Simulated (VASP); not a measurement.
A run of VASP 6.6.1:

The input INCAR:

```
SYSTEM = KBr
GGA      = PE             ! functional
PREC     = Accurate       ! precision mode
ENCUT    = 260            ! plane-wave cutoff, eV
EDIFF    = 1E-7           ! SCF threshold, eV
ALGO     = Normal         ! electronic algorithm
LREAL    = .False.        ! projectors in reciprocal space
LASPH    = .True.         ! aspherical terms in the spheres
ISMEAR   = 0              ! smearing method
SIGMA    = 0.03           ! smearing width, eV
ISYM     = 0            
LWAVE    = .False.        ! write WAVECAR
LCHARG   = .False.        ! write CHGCAR
IBRION   = 0              ! ionic algorithm
SMASS    = -2           
POTIM    = 1              ! step
NSW      = 9              ! ionic steps
NELMIN   = 4            
KPAR     = 2
```

Contents of KPOINTS:

```
Automatic mesh
0
Gamma
  6 6 6
  0 0 0
```

Contents of POSCAR:

```
KBr
1.0
    4.0434990000      0.0000000000      0.0000000000
    0.0000000000      4.0434990000      0.0000000000
    0.0000000000      0.0000000000      4.0434990000
Br K
1 1
Direct
    0.4869993471      0.5000000000      0.5000000000
    0.0265690367      0.0000000000      0.0000000000

    0.0131420317   0.0000000000   0.0000000000
   -0.0268579683   0.0000000000   0.0000000000
```

Potentials or basis: VASP PAW PBE potentials, release 64 (Br, K_sv).

Launch:

```bash
$ cat potpaw_PBE.64/Br/POTCAR potpaw_PBE.64/K_sv/POTCAR > POTCAR
$ mpirun -np 2 vasp_std > vasp.out
```

Hardware: 2 MPI ranks on Intel(R) Xeon(R) 6975P-C (Granite Rapids), on a shared host.

Task: Estimate the wall time of this run.

Result: Run time: 24 s on 2 MPI ranks on Intel(R) Xeon(R) 6975P-C (Granite Rapids), on a shared host, peak memory 0.18 GiB a rank. Counts: scf iterations 50, k points 112, ion steps 9.
